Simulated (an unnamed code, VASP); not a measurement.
**H39C35N11 (amorphous polyacrylonitrile at 300 K): VASP beside the unnamed code**

Aim: how closely do two programs agree when they are given the same cell, functional and k mesh? The cell is taken from a series of runs on this material, whose earlier steps may have relaxed, scaled, displaced or heated it; both programs get it as it stands.

Calculated with the unnamed code; plane waves, with VASP 6.6.1 beside it; PBE with D3(BJ).

## (1) The starting structure

The cell holds 170 atoms: 70 C, 22 N and 78 H. Cell: a = 12.033 Å, b = 12.033 Å, c = 12.033 Å, α = 90.0°, β = 90.0°, γ = 90.0°. As first built, before any earlier steps moved the atoms or strained the cell (in the runner's words): 2 polyacrylonitrile chains of 11 units placed at random, at 1.17 g/cm^3; overlaps pushed apart, then 20 ps at 800 K with MMFF94 bonds, angles, torsions, charges and radii (Halgren, J. Comput. Chem. 17, 490 (1996)) in harmonic and 12-6 forms; charges of ions scaled by 0.8. Snapshot after 30 ps at 300 K and fixed volume.

## (2) the unnamed code: single point, PBE with D3(BJ)

The unnamed code runs on its default PAW (the set named soft_2) files.

With cell and atoms fixed, the geometry can't cause a difference; cores, projectors, grids and the points listed under the comparison can.

File input.yaml:

```yaml
crystal:
  lattice:
    - [12.03282, 0.0, 0.0]
    - [0.0, 12.03282, 0.0]
    - [0.0, 0.0, 12.03282]
  atoms:
    - { symbol: C, position: [0.8422, 0.82161, 0.23676] }
    - { symbol: C, position: [0.88889, 0.94285, 0.23257] }
    - { symbol: C, position: [0.96467, 0.96891, 0.32748] }
    - { symbol: C, position: [0.90955, 0.92993, 0.4274] }
    - { symbol: "N", position: [0.86523, 0.90922, 0.51165] }
    - { symbol: C, position: [0.99108, 0.09202, 0.356] }
    - { symbol: C, position: [0.04419, 0.15719, 0.2594] }
    - { symbol: C, position: [0.96657, 0.167, 0.16119] }
    - { symbol: "N", position: [0.90572, 0.18394, 0.08952] }
    - { symbol: C, position: [0.0841, 0.27637, 0.28981] }
    - { symbol: C, position: [0.15731, 0.2728, 0.38978] }
    - { symbol: C, position: [0.09171, 0.29816, 0.4888] }
    - { symbol: "N", position: [0.03173, 0.31675, 0.56128] }
    - { symbol: C, position: [0.25777, 0.35494, 0.37488] }
    - { symbol: C, position: [0.22619, 0.46826, 0.42588] }
    - { symbol: C, position: [0.23741, 0.46836, 0.55006] }
    - { symbol: "N", position: [0.24761, 0.47783, 0.64472] }
    - { symbol: C, position: [0.31103, 0.5537, 0.37774] }
    - { symbol: C, position: [0.29011, 0.67288, 0.41677] }
    - { symbol: C, position: [0.1792, 0.71005, 0.38969] }
    - { symbol: "N", position: [0.08715, 0.73378, 0.3791] }
    - { symbol: C, position: [0.37839, 0.73762, 0.35787] }
    - { symbol: C, position: [0.39324, 0.85208, 0.4029] }
    - { symbol: C, position: [0.30696, 0.92723, 0.3602] }
    - { symbol: "N", position: [0.24293, 0.98132, 0.31096] }
    - { symbol: C, position: [0.51597, 0.88631, 0.38404] }
    - { symbol: C, position: [0.54856, 0.95118, 0.28497] }
    - { symbol: C, position: [0.52256, 0.88064, 0.18778] }
    - { symbol: "N", position: [0.49441, 0.82883, 0.11059] }
    - { symbol: C, position: [0.49846, 0.06584, 0.2659] }
    - { symbol: C, position: [0.56646, 0.14373, 0.20004] }
    - { symbol: C, position: [0.6612, 0.18287, 0.26919] }
    - { symbol: "N", position: [0.72787, 0.21493, 0.33084] }
    - { symbol: C, position: [0.49573, 0.24607, 0.15843] }
    - { symbol: C, position: [0.56763, 0.34103, 0.1051] }
    - { symbol: C, position: [0.59256, 0.30792, 0.98886] }
    - { symbol: "N", position: [0.61689, 0.28105, 0.90172] }
    - { symbol: C, position: [0.51075, 0.45658, 0.10148] }
    - { symbol: C, position: [0.40737, 0.47942, 0.02589] }
    - { symbol: C, position: [0.32904, 0.39166, 0.04824] }
    - { symbol: "N", position: [0.2654, 0.31949, 0.06484] }
    - { symbol: C, position: [0.36182, 0.59312, 0.06091] }
    - { symbol: C, position: [0.23616, 0.62028, 0.04472] }
    - { symbol: C, position: [0.15863, 0.56911, 0.11907] }
    - { symbol: "N", position: [0.10713, 0.52296, 0.18748] }
    - { symbol: C, position: [0.2162, 0.73837, 0.05705] }
    - { symbol: H, position: [0.79859, 0.7882, 0.16627] }
    - { symbol: H, position: [0.77869, 0.81784, 0.30497] }
    - { symbol: H, position: [0.90618, 0.75937, 0.26145] }
    - { symbol: H, position: [0.92988, 0.95858, 0.14976] }
    - { symbol: H, position: [0.81616, 0.00072, 0.22875] }
    - { symbol: H, position: [0.04059, 0.91913, 0.31259] }
    - { symbol: H, position: [0.91878, 0.13298, 0.39315] }
    - { symbol: H, position: [0.04026, 0.08525, 0.43196] }
    - { symbol: H, position: [0.11896, 0.11043, 0.2301] }
    - { symbol: H, position: [0.1201, 0.3066, 0.21487] }
    - { symbol: H, position: [0.0145, 0.33127, 0.29801] }
    - { symbol: H, position: [0.19382, 0.18733, 0.39927] }
    - { symbol: H, position: [0.32074, 0.32936, 0.42447] }
    - { symbol: H, position: [0.28918, 0.35592, 0.28776] }
    - { symbol: H, position: [0.14389, 0.48458, 0.39471] }
    - { symbol: H, position: [0.39531, 0.53075, 0.41125] }
    - { symbol: H, position: [0.30668, 0.54836, 0.29102] }
    - { symbol: H, position: [0.29907, 0.68042, 0.50811] }
    - { symbol: H, position: [0.4606, 0.69513, 0.36095] }
    - { symbol: H, position: [0.35541, 0.74952, 0.27019] }
    - { symbol: H, position: [0.38645, 0.85059, 0.49537] }
    - { symbol: H, position: [0.57169, 0.81594, 0.39399] }
    - { symbol: H, position: [0.54196, 0.93805, 0.45172] }
    - { symbol: H, position: [0.6385, 0.95277, 0.28379] }
    - { symbol: H, position: [0.41977, 0.04724, 0.22777] }
    - { symbol: H, position: [0.4804, 0.10145, 0.34551] }
    - { symbol: H, position: [0.59782, 0.10134, 0.13069] }
    - { symbol: H, position: [0.43884, 0.21869, 0.09093] }
    - { symbol: H, position: [0.44692, 0.27524, 0.22237] }
    - { symbol: H, position: [0.64472, 0.35496, 0.14706] }
    - { symbol: H, position: [0.4829, 0.48267, 0.18435] }
    - { symbol: H, position: [0.5708, 0.51612, 0.07696] }
    - { symbol: H, position: [0.42505, 0.47879, 0.93312] }
    - { symbol: H, position: [0.41437, 0.64449, 0.00905] }
    - { symbol: H, position: [0.38466, 0.61207, 0.14785] }
    - { symbol: H, position: [0.21484, 0.59423, 0.95826] }
    - { symbol: H, position: [0.24645, 0.76217, 0.14487] }
    - { symbol: H, position: [0.27396, 0.78647, 0.00046] }
    - { symbol: H, position: [0.13274, 0.77034, 0.05286] }
    - { symbol: C, position: [0.57116, 0.27559, 0.62287] }
    - { symbol: C, position: [0.57943, 0.39888, 0.62836] }
    - { symbol: C, position: [0.63528, 0.44659, 0.52444] }
    - { symbol: C, position: [0.57751, 0.41155, 0.42795] }
    - { symbol: "N", position: [0.52528, 0.38598, 0.34928] }
    - { symbol: C, position: [0.7595, 0.40708, 0.5252] }
    - { symbol: C, position: [0.82694, 0.4862, 0.44778] }
    - { symbol: C, position: [0.79077, 0.49876, 0.33458] }
    - { symbol: "N", position: [0.76641, 0.51689, 0.24372] }
    - { symbol: C, position: [0.84196, 0.59537, 0.50559] }
    - { symbol: C, position: [0.88092, 0.58306, 0.62292] }
    - { symbol: C, position: [0.77832, 0.60532, 0.68751] }
    - { symbol: "N", position: [0.69869, 0.62311, 0.74274] }
    - { symbol: C, position: [0.97815, 0.66088, 0.65765] }
    - { symbol: C, position: [0.01747, 0.65176, 0.7777] }
    - { symbol: C, position: [0.06013, 0.54437, 0.80842] }
    - { symbol: "N", position: [0.10026, 0.46248, 0.84029] }
    - { symbol: C, position: [0.09908, 0.74614, 0.80464] }
    - { symbol: C, position: [0.19538, 0.76324, 0.71669] }
    - { symbol: C, position: [0.17899, 0.84872, 0.63753] }
    - { symbol: "N", position: [0.17469, 0.92349, 0.57993] }
    - { symbol: C, position: [0.29264, 0.795, 0.78941] }
    - { symbol: C, position: [0.40389, 0.82323, 0.73365] }
    - { symbol: C, position: [0.44368, 0.72594, 0.66661] }
    - { symbol: "N", position: [0.47704, 0.66474, 0.59986] }
    - { symbol: C, position: [0.48047, 0.85781, 0.8273] }
    - { symbol: C, position: [0.58561, 0.91316, 0.79767] }
    - { symbol: C, position: [0.56045, 0.98564, 0.69972] }
    - { symbol: "N", position: [0.52901, 0.04245, 0.62912] }
    - { symbol: C, position: [0.63162, 0.9736, 0.89553] }
    - { symbol: C, position: [0.75346, 0.0079, 0.89643] }
    - { symbol: C, position: [0.81801, 0.90637, 0.9125] }
    - { symbol: "N", position: [0.87595, 0.83309, 0.93756] }
    - { symbol: C, position: [0.79097, 0.07217, 0.7916] }
    - { symbol: C, position: [0.90451, 0.13746, 0.81847] }
    - { symbol: C, position: [0.88648, 0.25264, 0.80344] }
    - { symbol: "N", position: [0.85598, 0.3445, 0.7865] }
    - { symbol: C, position: [0.99847, 0.09406, 0.74423] }
    - { symbol: C, position: [0.11711, 0.10414, 0.79408] }
    - { symbol: C, position: [0.12007, 0.03571, 0.89554] }
    - { symbol: "N", position: [0.13768, 0.97992, 0.97259] }
    - { symbol: C, position: [0.15119, 0.22551, 0.81499] }
    - { symbol: C, position: [0.27272, 0.24426, 0.78426] }
    - { symbol: C, position: [0.28699, 0.22225, 0.663] }
    - { symbol: "N", position: [0.29702, 0.19395, 0.5707] }
    - { symbol: C, position: [0.34594, 0.16766, 0.84839] }
    - { symbol: H, position: [0.5059, 0.2491, 0.67392] }
    - { symbol: H, position: [0.64947, 0.24292, 0.64181] }
    - { symbol: H, position: [0.55326, 0.24851, 0.53734] }
    - { symbol: H, position: [0.49722, 0.43389, 0.62896] }
    - { symbol: H, position: [0.62054, 0.42304, 0.70752] }
    - { symbol: H, position: [0.62722, 0.5379, 0.52233] }
    - { symbol: H, position: [0.78677, 0.39951, 0.60578] }
    - { symbol: H, position: [0.76445, 0.32535, 0.48527] }
    - { symbol: H, position: [0.90775, 0.44813, 0.43526] }
    - { symbol: H, position: [0.91075, 0.63269, 0.45727] }
    - { symbol: H, position: [0.76992, 0.64904, 0.50107] }
    - { symbol: H, position: [0.90541, 0.50272, 0.63894] }
    - { symbol: H, position: [0.04675, 0.64264, 0.59629] }
    - { symbol: H, position: [0.95347, 0.7502, 0.64637] }
    - { symbol: H, position: [0.94707, 0.66387, 0.83374] }
    - { symbol: H, position: [0.04622, 0.81577, 0.81469] }
    - { symbol: H, position: [0.13156, 0.72909, 0.88547] }
    - { symbol: H, position: [0.21202, 0.68483, 0.66712] }
    - { symbol: H, position: [0.25846, 0.86301, 0.83805] }
    - { symbol: H, position: [0.3073, 0.72818, 0.84488] }
    - { symbol: H, position: [0.38324, 0.88976, 0.67113] }
    - { symbol: H, position: [0.43301, 0.91293, 0.87817] }
    - { symbol: H, position: [0.49766, 0.78016, 0.87151] }
    - { symbol: H, position: [0.65326, 0.85149, 0.78122] }
    - { symbol: H, position: [0.61466, 0.9207, 0.9712] }
    - { symbol: H, position: [0.58697, 0.05273, 0.91168] }
    - { symbol: H, position: [0.7779, 0.05593, 0.97114] }
    - { symbol: H, position: [0.7296, 0.13161, 0.78549] }
    - { symbol: H, position: [0.80182, 0.02264, 0.72036] }
    - { symbol: H, position: [0.92265, 0.13101, 0.90741] }
    - { symbol: H, position: [0.99344, 0.1341, 0.6635] }
    - { symbol: H, position: [0.98534, 0.00737, 0.73587] }
    - { symbol: H, position: [0.17851, 0.06671, 0.73808] }
    - { symbol: H, position: [0.13858, 0.24551, 0.89886] }
    - { symbol: H, position: [0.09191, 0.28494, 0.77167] }
    - { symbol: H, position: [0.28625, 0.33008, 0.80064] }
    - { symbol: H, position: [0.33712, 0.17224, 0.94196] }
    - { symbol: H, position: [0.42976, 0.19695, 0.82883] }
    - { symbol: H, position: [0.34699, 0.08457, 0.8199] }
kpoints:
  mp_grid: { grid: [1, 1, 1] }
hamiltonian:
  xc: pbe
  dispersion: d3bj
scf:
  occupations: { method: fermi_dirac, width: 0.05 }
output:
  forces: true
```

Command:

```sh
> dft run input.yaml --threads 4 --pin off --max-ram 8192MiB --backend cpu --events-out ev --progress --plain --runs-dir out
```

Numbers of over 12 decimals in the logs are rounded to 6 here.

What it wrote:

```text
Engine: dft, x86_64-unknown-linux-gnu
Pseudopotentials: kind: paw
Pseudopotential: C, paw, valence charge 4, recommended cutoff 420 eV (normal), C.paw
Pseudopotential: N, paw, valence charge 5, recommended cutoff 420 eV (normal), N.paw
Pseudopotential: H, paw, valence charge 1, recommended cutoff 420 eV (normal), H.paw
Functional definition: PBE
  parameter kappa = 0.804
  parameter beta = 0.066725
  exchange = pbe_x(kappa = kappa, mu = beta*pi^2/3)
  correlation = pbe_c(beta = beta)
Crystal: 170 atoms, lattice volume = 1742.217 Å³
Basis set: ecut = 420 eV, 34049 PW (Γ), exchange–correlation on 162×162×162 points (8 copies of the dense FFT grid, shifted against one another)
Bands: 404, of which v1, the nominal top of the filled ones, is band 234 counted from 1 (233 counted from 0)
Symmetry: 1 space group operations
Space group: P1 (ITA 1), of the structure as read, at distance tolerance 1.2e-4 Å
k-points: 1
Non-local potential: C, projectors of the file, l = 0: 2, l = 1: 2, l = 2: 1
Non-local potential: N, projectors of the file, l = 0: 2, l = 1: 2, l = 2: 1
Non-local potential: H, projectors of the file, l = 0: 2, l = 1: 1
PAW form: soft (Blöchl's): semilocal exchange-correlation on the pseudo side does not see the compensation charge
PAW one-centre angular grid: C, 110 points (default); XC on 64 Gauss nodes
PAW one-centre angular grid: N, 110 points (default); XC on 64 Gauss nodes
PAW one-centre angular grid: H, 110 points (default); XC on 64 Gauss nodes
Initial density: superposition of atomic densities (neutral atoms: chi_scale 0, normalization atom), corrected by the library's trained network
Initial wavefunctions: pseudopotential atomic-orbital guess
Functional: x = pbe(κ = 0.804, μ = 0.219515), c = pbe(β = 0.066725)
SCF iter   1: F=—  HF=-27249.955453 eV  |F-HF|=—  |Δ(HF+E_count)|=         —  Δρ=5.34e-3  dr2=1.08e0  ethr=1.77e-3  ⟨swp⟩=6.0  Hψ=1858  notcnv=0  defer=49
preconditioner: auto → Resta (q_TF=auto, 2.192 Å⁻¹)  ε∞=2.6  [insulator: Δε(μ)=5.698 eV  Ē_g=15.075 eV  σ=0.050 eV  W_gap=1.00  n_scr=304 (ndim 8)  ℏωp=19.2 eV  f_vac=0.186  D(μ)=0.00/eV (n_scr^D=0)  ε∞_Penn≈2.6]
SCF iter   2: F=—  HF=-27249.789074 eV  |F-HF|=—  |Δ(HF+E_count)|=   1.66e-1  Δρ=3.02e-3  dr2=2.44e-1  ethr=2.30e-4  ⟨swp⟩=3.0  Hψ=705  notcnv=0  defer=162
SCF iter   3: F=—  HF=-27249.760903 eV  |F-HF|=—  |Δ(HF+E_count)|=   2.82e-2  Δρ=1.77e-3  dr2=1.01e-1  ethr=5.21e-5  ⟨swp⟩=2.0  Hψ=484  notcnv=0  defer=29
automatic band count: iteration 3 solves 271 bands in place of 404: the levels show a gap, and the empty bands left out lie too high to hold charge; the band table lists the bands solved (type scf.n_extra_bands for more)
SCF iter   4: F=—  HF=-27249.744042 eV  |F-HF|=—  |Δ(HF+E_count)|=   1.69e-2  Δρ=6.31e-4  dr2=1.13e-2  ethr=2.16e-5  ⟨swp⟩=2.0  Hψ=470  notcnv=0  defer=29
SCF iter   5: F=—  HF=-27249.742053 eV  |F-HF|=—  |Δ(HF+E_count)|=   1.99e-3  Δρ=2.82e-4  dr2=1.81e-3  ethr=2.41e-6  ⟨swp⟩=2.0  Hψ=541  notcnv=0  defer=29
SCF iter   6: F=—  HF=-27249.742154 eV  |F-HF|=—  |Δ(HF+E_count)|=   1.01e-4  Δρ=2.32e-4  dr2=1.22e-3  ethr=3.86e-7  ⟨swp⟩=2.0  Hψ=475  notcnv=0  defer=29
SCF iter   7: F=—  HF=-27249.741983 eV  |F-HF|=—  |Δ(HF+E_count)|=   1.71e-4  Δρ=4.63e-5  dr2=3.81e-5  ethr=2.60e-7  ⟨swp⟩=2.0  Hψ=471  notcnv=0  defer=29
SCF iter   8: F=—  HF=-27249.744851 eV  |F-HF|=—  |Δ(HF+E_count)|=   2.87e-3  Δρ=2.06e-5  dr2=8.74e-6  ethr=8.14e-9  ⟨swp⟩=2.0  Hψ=471  notcnv=0  defer=29
SCF iter   9: F=—  HF=-27249.744851 eV  |F-HF|=—  |Δ(HF+E_count)|=   1.78e-7  Δρ=1.11e-5  dr2=2.51e-6  ethr=1.87e-9  ⟨swp⟩=2.0  Hψ=475  notcnv=0  defer=29
SCF iter  10: F=—  HF=-27249.744851 eV  |F-HF|=—  |Δ(HF+E_count)|=   4.10e-8  Δρ=2.86e-6  dr2=1.79e-7  ethr=5.37e-10  ⟨swp⟩=2.0  Hψ=470  notcnv=0  defer=29
SCF iter  11: F=-27249.744851 eV  HF=-27249.744851 eV  |F-HF|=2.22e-8  |Δ(HF+E_count)|=   7.04e-8  Δρ=1.53e-6  dr2=5.13e-8  ethr=2.14e-11  ⟨swp⟩=4.0  Hψ=891  notcnv=0
SCF 1 converged in 11 iterations: F = -27249.744851 eV  dr2 = 5.13e-8
  greatest PAW one-centre occupation: 0.846 electrons in one spin orbital (limit 2), on the N atom at site 105 (counted from 0), in its partial waves of l = 0
SCF converged after 11 iterations
Free energy (F): -27249.744851 eV
Harris-Foulkes:  -27249.744851 eV  (|F-HF|=2.22e-8)
Internal energy: -27249.744851 eV  (E = F + TS)
E sigma→0 (E₀):  -27249.744851 eV
Fermi energy:    1.453459 eV
--- Per-component energies (eV) ---
  E_band       = -3260.634783
  E_kinetic    = 10250.251801
  E_local      = -30048.955215  (includes V_loc(G=0)·N_el)
  E_nonlocal   = 3104.143049
  E_hartree    = 10541.320024
  E_xc         = -5349.675169
  E_vxc        = -6692.953545  (∫ρ·V_xc dr)
  E_paw        = -9800.960547  (= ΣΔE_a)
  E_vpaw       = -955.655844  (= ΣTr[D̂ρ^β])
  E_aug_tail   = -0.105485  (compensation charges beyond the density's cutoff)
  E_ewald      = -5934.042207
[...]
atom   6  C     -0.19520201    -0.35139356    -0.09364624
  atom   7  C     -0.41285426    -0.10579464    -0.65320372
  atom   8  C      1.57287309    -0.08822128     2.20015808
  atom   9  N     -0.89515210     0.10244116    -1.15738816
  atom  10  C     -1.41550730    -1.38650584    -0.83228924
  atom  11  C      1.71837745    -0.08831183    -0.02133610
  atom  12  C      0.58302148    -0.68776201    -0.88928555
  atom  13  N     -0.64602607     0.27155291     0.69891329
  atom  14  C     -2.42497645     0.30804555    -0.35016017
  atom  15  C      1.75155794     0.06000751    -0.50131506
  atom  16  C     -0.73601848     0.12701566    -2.53142568
  atom  17  N      0.48149829     0.24200858     1.07649300
  atom  18  C     -0.28143990    -0.61362869     3.31388826
  atom  19  C      0.14831905    -0.68369205    -0.31305728
  atom  20  C      0.56087234    -0.31840508     0.42504784
  atom  21  N     -1.13618324     0.25349473    -0.28842323
  atom  22  C      0.28954066     0.23920446    -0.77292023
  atom  23  C      0.77652314     0.97428443     1.20907770
  atom  24  C      0.01033602     0.40310338    -0.69706525
  atom  25  N      0.59812783    -0.51247586     0.67051292
  atom  26  C     -0.23052711     0.85580065     1.48783892
  atom  27  C      0.35239191    -0.95256813    -2.24142260
  atom  28  C     -0.24825423     0.00995741    -0.96987919
  atom  29  N      0.33462152     0.30050444     0.54747017
[...]
atom 163  H     -0.36163146    -1.28023450    -0.50612632
  atom 164  H     -0.23732452    -0.19913452    -0.30661083
  atom 165  H      0.06940002     0.46055695     1.73770153
  atom 166  H      0.96230089    -0.87598035     0.13842728
  atom 167  H      0.58947436     1.13310225     0.10870328
  atom 168  H     -0.27590742    -0.03864932    -1.20091712
  atom 169  H      0.44394871    -0.14311780     0.33352215
  atom 170  H     -0.45848501    -1.33883800    -0.33202256
  max |Σ_I F_I| component: 4.59e-5 eV/Å
```

It took 11 s on 4 threads of Intel Xeon Platinum 8488C (Sapphire Rapids), shared host; peak memory 2.2 GiB.

Reading the cycles: dr2 is the Hartree energy of the density residual (eV), the measure of convergence; HF is the Harris–Foulkes estimate of the energy, which meets the free energy F at convergence.

(Part 1 of 2 ends here.)

[Lines on the potential files, build, host, timing and source positions are cut from VASP's logs without a mark.]

[Logs are printed without paths, hosts, clocks, repeated set-up lines and the standing remarks that a program may print on its own settings, such as how far it seeks lower states.]

[Hosts, paths, dates, database ids (printed as entryN), source tags and the programs' standing remarks are cut or masked in the printed files.]

[VASP runs that did not converge can be left out without a line of their own.]

[The MMFF94 radii named for the starting cell were scaled by 0.96; in molecules described by MMFF94, hydrogen bound to N, O or S took a small fixed 12-6 site in their place.]
